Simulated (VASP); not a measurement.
## MnAu2O2 in VASP: convergence with vacuum

MnAu2O2, a slab with vacuum:

```
CELL_PARAMETERS angstrom
2.93119 0.00000 0.00000
-1.46559 2.80291 0.00000
0.00000 0.00000 10.12739
ATOMIC_POSITIONS crystal
Au 0.25366 0.50732 0.19748
Au 0.50732 0.01464 0.80252
O 0.23962 0.47924 0.40057
O 0.52136 0.04271 0.59943
Mn 0.88049 0.76098 0.50000
```

```yaml
Program: VASP 6.6.1
Task: single point
Functional: r2SCAN
Potentials_or_basis: VASP PAW PBE potentials, release 64 (Au, O, Mn_pv)
Cutoff: 520 eV
k_mesh: 10 × 10 × 1
Occupations: gaussian, width 0.02 eV
Spin: collinear spin, ferromagnetic start
Starting_moments: "[0.0, 0.0, 0.0, 0.0, 4.0] μB"
```

These are the settings of the first run; the series varies vacuum, with any setting tied to it.

Hardware: 1 thread of Intel(R) Xeon(R) 6975P-C (Granite Rapids), with other jobs on the host.

Question: The values tried are 4, 6, 8, 10, 12, loosest first. From which on does the largest site moment stay within 0.02 μB of the tightest run that finished?

Answer: From 6 on.

```tsv
vacuum	energy less the tightest run, at zero smearing (meV/atom)	largest force (eV/Å)	largest site moment (μB)	SCF cycles	CPU time (s)	peak memory (GiB)
4	-66.65	1.861	3.73	23	270	0.34
6	0.26	1.652	3.68	26	350	0.37
8	0.40	1.629	3.68	27	440	0.43
10	0.23	1.629	3.68	42	730	0.47
12	0.00	1.632	3.68	61	1200	0.53
```

Against the tightest run, the energy stays within 1 meV/atom from 6 on; the largest force stays within 0.005 eV/Å from 8 on. The tightest run that finished is the yardstick and may itself not be fully converged.

Caveat, for the tightest run too: the PAW data sets were made with another functional, which shifts forces and pressure a little; only a ferromagnetic start was run, and an antiferromagnetic order may lie lower in energy. The run has no spin-orbit coupling, so splittings on Au are missing.
